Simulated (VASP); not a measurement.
# CuAu (R-3m) in VASP: single point with PBE

Aim: the single point of CuAu with PBE.

All numbers are computed with VASP 6.6.1; they aren't measurements. Logs are shortened: lines on timing, memory, paths and dates and some standing lists are left out, and cuts for length are marked.

## 1. The cell of the first run

It takes space group R-3m (No. 166, trigonal). The conventional cell has a = 2.886 Å, b = 2.886 Å, c = 12.769 Å, α = 90.00°, β = 90.00°, γ = 120.00°. Within 3.6 Å of Cu (site symmetry -3m) lie 6 Au at 2.70 Å and 6 Cu at 2.89 Å. Au (site symmetry -3m) has 6 Cu at 2.70 Å and 6 Au at 2.89 Å within 3.6 Å.

## 2. Single point, PBE, non-collinear spin, zero start, spin-orbit coupling

Input file INCAR:

```
PREC = Accurate
ENCUT = 520
EDIFF = 1E-6
ISMEAR = -1
SIGMA = 0.05
LREAL = F
LASPH = T
NELM = 150
ALGO = Normal
ISIF = 2
LWAVE = F
LCHARG = F
LNONCOLLINEAR = T
MAGMOM = 0 0 0 0 0 0
LORBIT = 11
LSORBIT = T
GGA_COMPAT = F
LORBMOM = T
LMAXMIX = 4
GGA = PE
NBANDS = 34
```

Input file KPOINTS:

```
regular mesh
0
Gamma
  9 9 9
```

Input file POSCAR:

```
CuAu
1.0
    1.4430568479      0.8331492596      4.2561707609
   -1.4430568479      0.8331492596      4.2561707609
    0.0000000000     -1.6662985192      4.2561707609
Cu Au
1 1
Direct
    0.5000000000      0.5000000000      0.5000000000
    0.0000000000      0.0000000000      0.0000000000
```

Potentials or basis: VASP PAW PBE potentials, release 64 (Cu, Au).

Run with:

```console
cat potpaw_PBE.64/Cu/POTCAR potpaw_PBE.64/Au/POTCAR > POTCAR
mpirun -np 1 vasp_ncl > vasp.out
```

OUTCAR:

```text
PREC = Accurate
   ENCUT = 520
   EDIFF = 1E-6
   ISMEAR = -1
   LREAL = F
   LASPH = T
   NELM = 150
   ISIF = 2
   LNONCOLLINEAR = T
   LORBIT = 11
   LSORBIT = T
   GGA = PE

 ion  position               nearest neighbor table
   1  0.500  0.500  0.500-   2 2.70   2 2.70   2 2.70   2 2.70   2 2.70   2 2.70
   2  0.000  0.000  0.000-   1 2.70   1 2.70   1 2.70   1 2.70   1 2.70   1 2.70

  LATTYP: Found a trigonal (rhomboedric) cell.
 ALAT       =     4.5707264522
 COS(alpha) =     0.8006453295

  Lattice vectors:

 A1 = (   1.4430568479,   0.8331492596,   4.2561707609)
 A2 = (  -1.4430568479,   0.8331492596,   4.2561707609)
 A3 = (   0.0000000000,  -1.6662985192,   4.2561707609)

Analysis of symmetry for initial positions (statically):
=====================================================================
 Subroutine PRICEL returns:
 Original cell was already a primitive cell.

 Routine SETGRP: Setting up the symmetry group for a
 trigonal (rhombohedral) supercell.

 Subroutine GETGRP returns: Found 12 space group operations
 (whereof 12 operations were pure point group operations)
 out of a pool of 12 trial point group operations.

The static configuration has the point symmetry D_3d.

Analysis of symmetry for dynamics (positions and initial velocities):
=====================================================================
 Subroutine PRICEL returns:
 Original cell was already a primitive cell.

 Routine SETGRP: Setting up the symmetry group for a
 trigonal (rhombohedral) supercell.

 Subroutine GETGRP returns: Found 12 space group operations
 (whereof 12 operations were pure point group operations)
 out of a pool of 12 trial point group operations.

The dynamic configuration has the point symmetry D_3d.

Analysis of structural, dynamic, and magnetic symmetry:
=====================================================================
 Subroutine PRICEL returns:
 Original cell was already a primitive cell.

 Routine SETGRP: Setting up the symmetry group for a
 trigonal (rhombohedral) supercell.

 Subroutine GETGRP returns: Found 12 space group operations
 (whereof 12 operations were pure point group operations)
 out of a pool of 12 trial point group operations.

The overall configuration has the point symmetry D_3d.

 Subroutine INISYM returns: Found 12 space group operations
 (whereof 12 operations are pure point group operations),
 and found     1 'primitive' translations

----------------------------------------------------------------------------------------

                                     Primitive cell

  volume of cell :      30.7027

  direct lattice vectors                    reciprocal lattice vectors
     1.443056848  0.833149260  4.256170761     0.346486696  0.200044187  0.078317660
    -1.443056848  0.833149260  4.256170761    -0.346486696  0.200044187  0.078317660
     0.000000000 -1.666298519  4.256170761     0.000000000 -0.400088375  0.078317660

  length of vectors
     4.570726452  4.570726452  4.570726452     0.407681694  0.407681694  0.407681694

  position of ions in fractional coordinates (direct lattice)
     0.500000000  0.500000000  0.500000000
     0.000000000  0.000000000  0.000000000

  ion indices of the primitive-cell ions
   primitive index   ion index
                 1           1
                 2           2

----------------------------------------------------------------------------------------

 KPOINTS: regular mesh

Automatic generation of k-mesh.
 Grid dimensions read from file:
 generate k-points for:    9    9    9

 Generating k-lattice:

  Cartesian coordinates                     Fractional coordinates (reciprocal lattice)
     0.038498522  0.022227132  0.008701962     0.111111111  0.000000000  0.000000000
    -0.038498522  0.022227132  0.008701962     0.000000000  0.111111111  0.000000000
     0.000000000 -0.044454264  0.008701962     0.000000000  0.000000000  0.111111111

  Length of vectors
     0.045297966  0.045297966  0.045297966

[... 88 lines left out ...]
   NGX = 17   NGY = 17   NGZ = 17

 number of electron      22.0000000 magnetization       0.0000000      0.0000000      0.0000000

 number of electron      21.9999999 magnetization      -0.0000000     -0.0000000      0.0000000

 number of electron      21.9999999 magnetization       0.0000000      0.0000000     -0.0000000

 Free energy of the ion-electron system (eV)
  ---------------------------------------------------
  ext. energy  EPLUGINS =         0.00000000
  ---------------------------------------------------
  free energy    TOTEN  =        -7.23058530 eV

  energy without entropy =       -7.22323020  energy(sigma->0) =       -7.22690775

 E-fermi :   8.1250     XC(G=0): -12.3452

 val. band max:        8.0643720386   @ k =   0.4444   0.2222   0.2222
 cond. band min:       8.1252366031   @ k =  -0.4444   0.3333   0.2222
 fundamental gap:      0.0608645645
 Fermi energy:         8.1250128210

 k-point     1 :       0.0000    0.0000    0.0000
  band No.  band energies     occupation
      1      -1.3787      1.00000
      2      -1.3787      1.00000
      3       1.4585      1.00000
      4       1.4585      1.00000
      5       2.4987      1.00000
      6       2.4987      1.00000
[... 877 lines left out ...]
     33      23.8741      0.00000
     34      23.8741      0.00000

 [... further k-points ...]
[... 5 lines left out ...]
  --------------------------------------------------------------------------------------
  -------------------------------------------------------------------------------------
  Total       -0.5088232     -0.5088232      0.2675663      0.0000000     -0.0000000     -0.0000000
  in kB      -26.5522279    -26.5522279     13.9625728      0.0000000     -0.0000000     -0.0000000
  external PRESSURE =     -13.0472943 kB  Pullay stress =       0.0000000 kB

 VOLUME and BASIS-vectors are now :
 -----------------------------------------------------------------------------
  energy-cutoff  :      520.00
  volume of cell :       30.70
      direct lattice vectors                 reciprocal lattice vectors
     1.443056848  0.833149260  4.256170761     0.346486696  0.200044187  0.078317660
    -1.443056848  0.833149260  4.256170761    -0.346486696  0.200044187  0.078317660
     0.000000000 -1.666298519  4.256170761     0.000000000 -0.400088375  0.078317660

 POSITION                                       TOTAL-FORCE (eV/Angst)
 -----------------------------------------------------------------------------------
      0.00000      0.00000      6.38426         0.000000      0.000000      0.000000
      0.00000      0.00000      0.00000         0.000000      0.000000     -0.000000
 -----------------------------------------------------------------------------------
    total drift:                                0.000000      0.000000      0.000000

  FREE ENERGIE OF THE ION-ELECTRON SYSTEM (eV)
  ---------------------------------------------------
  free  energy   TOTEN  =        -7.2305852969 eV

  energy  without entropy=       -7.2232301959  energy(sigma->0) =       -7.22690775

 orbital moment (x)

 # of ion     p       d       tot
 ----------------------------------------
  1         0.000   0.000   0.000
  2        -0.000  -0.000  -0.000
 ----------------------------------------
           -0.000   0.000   0.000

 orbital moment (y)

 # of ion     p       d       tot
 ----------------------------------------
  1         0.000  -0.000  -0.000
  2        -0.000   0.000  -0.000
 ----------------------------------------
           -0.000  -0.000  -0.000

 orbital moment (z)

 # of ion     p       d       tot
 ----------------------------------------
  1         0.000   0.000   0.000
  2         0.000   0.000   0.000
 ----------------------------------------
            0.000   0.000   0.000

 Spin-Orbit-Coupling matrix elements

 Ion:    1  E_soc:     -0.0145845
 l=   1
     0.0000000    -0.0002127    -0.0002562
    -0.0002127     0.0000000    -0.0002127
    -0.0002562    -0.0002127     0.0000000
 l=   2
     0.0000000    -0.0004608     0.0000000    -0.0004608    -0.0015178
    -0.0004608     0.0000000    -0.0014142    -0.0004212    -0.0004608
     0.0000000    -0.0014142     0.0000000    -0.0014142     0.0000000
    -0.0004608    -0.0004212    -0.0014142     0.0000000    -0.0004608
    -0.0015178    -0.0004608     0.0000000    -0.0004608     0.0000000
 l=   3
     0.0000000     0.0000000     0.0000000     0.0000000     0.0000000     0.0000000     0.0000000
     0.0000000     0.0000000     0.0000000     0.0000000     0.0000000     0.0000000     0.0000000
     0.0000000     0.0000000     0.0000000     0.0000000     0.0000000     0.0000000     0.0000000
     0.0000000     0.0000000     0.0000000     0.0000000     0.0000000     0.0000000     0.0000000
     0.0000000     0.0000000     0.0000000     0.0000000     0.0000000     0.0000000     0.0000000
     0.0000000     0.0000000     0.0000000     0.0000000     0.0000000     0.0000000     0.0000000
     0.0000000     0.0000000     0.0000000     0.0000000     0.0000000     0.0000000     0.0000000

 Ion:    2  E_soc:     -0.6068647
 l=   1
     0.0000000    -0.0323393    -0.0296944
    -0.0323393     0.0000000    -0.0323393
    -0.0296944    -0.0323393     0.0000000
 l=   2
     0.0000000    -0.0137040     0.0000000    -0.0137040    -0.0579146
    -0.0137040     0.0000000    -0.0414371    -0.0134546    -0.0137040
     0.0000000    -0.0414371     0.0000000    -0.0414371     0.0000000
    -0.0137040    -0.0134546    -0.0414371     0.0000000    -0.0137040
    -0.0579146    -0.0137040     0.0000000    -0.0137040     0.0000000
 l=   3
     0.0000000     0.0000000     0.0000000     0.0000000     0.0000000     0.0000000     0.0000000
     0.0000000     0.0000000     0.0000000     0.0000000     0.0000000     0.0000000     0.0000000
     0.0000000     0.0000000     0.0000000     0.0000000     0.0000000     0.0000000     0.0000000
     0.0000000     0.0000000     0.0000000     0.0000000     0.0000000     0.0000000     0.0000000
     0.0000000     0.0000000     0.0000000     0.0000000     0.0000000     0.0000000     0.0000000
     0.0000000     0.0000000     0.0000000     0.0000000     0.0000000     0.0000000     0.0000000
     0.0000000     0.0000000     0.0000000     0.0000000     0.0000000     0.0000000     0.0000000

 total charge

# of ion       s       p       d       tot
------------------------------------------
    1        0.375   0.282   9.212   9.869
    2        0.586   0.410   8.691   9.687
--------------------------------------------------
tot          0.960   0.692  17.903  19.556

 magnetization (x)

# of ion       s       p       d       tot
------------------------------------------
    1        0.000   0.000  -0.000  -0.000
    2        0.000   0.000   0.000   0.000
--------------------------------------------------
tot          0.000   0.000  -0.000  -0.000

 magnetization (y)

# of ion       s       p       d       tot
------------------------------------------
    1        0.000  -0.000   0.000  -0.000
    2        0.000   0.000  -0.000  -0.000
--------------------------------------------------
tot          0.000  -0.000  -0.000  -0.000

 magnetization (z)

# of ion       s       p       d       tot
------------------------------------------
    1        0.000   0.000   0.000   0.000
    2        0.000   0.000   0.000   0.000
--------------------------------------------------
tot          0.000   0.000   0.000   0.000
```

Wall time 5.2 min (1 thread of Intel Xeon Platinum 8488C (Sapphire Rapids), shared host); peak memory 0.44 GiB.

What came out:

```yaml
Free_energy: -7.2306 eV
Pressure: -1.3 GPa
Net_moment: 0.00 μB per cell
Valence_electrons_inside_the_program's_atomic_spheres: Cu 9.87; Au 9.69
```

Stress tensor (GPa, compression positive):
```
-2.66  0.00  0.00
 0.00 -2.66  0.00
 0.00  0.00  1.40
```

Moments on the atoms (μB; x, y, z):
```
Cu  0.00 0.00 0.00
Au  0.00 0.00 0.00
```
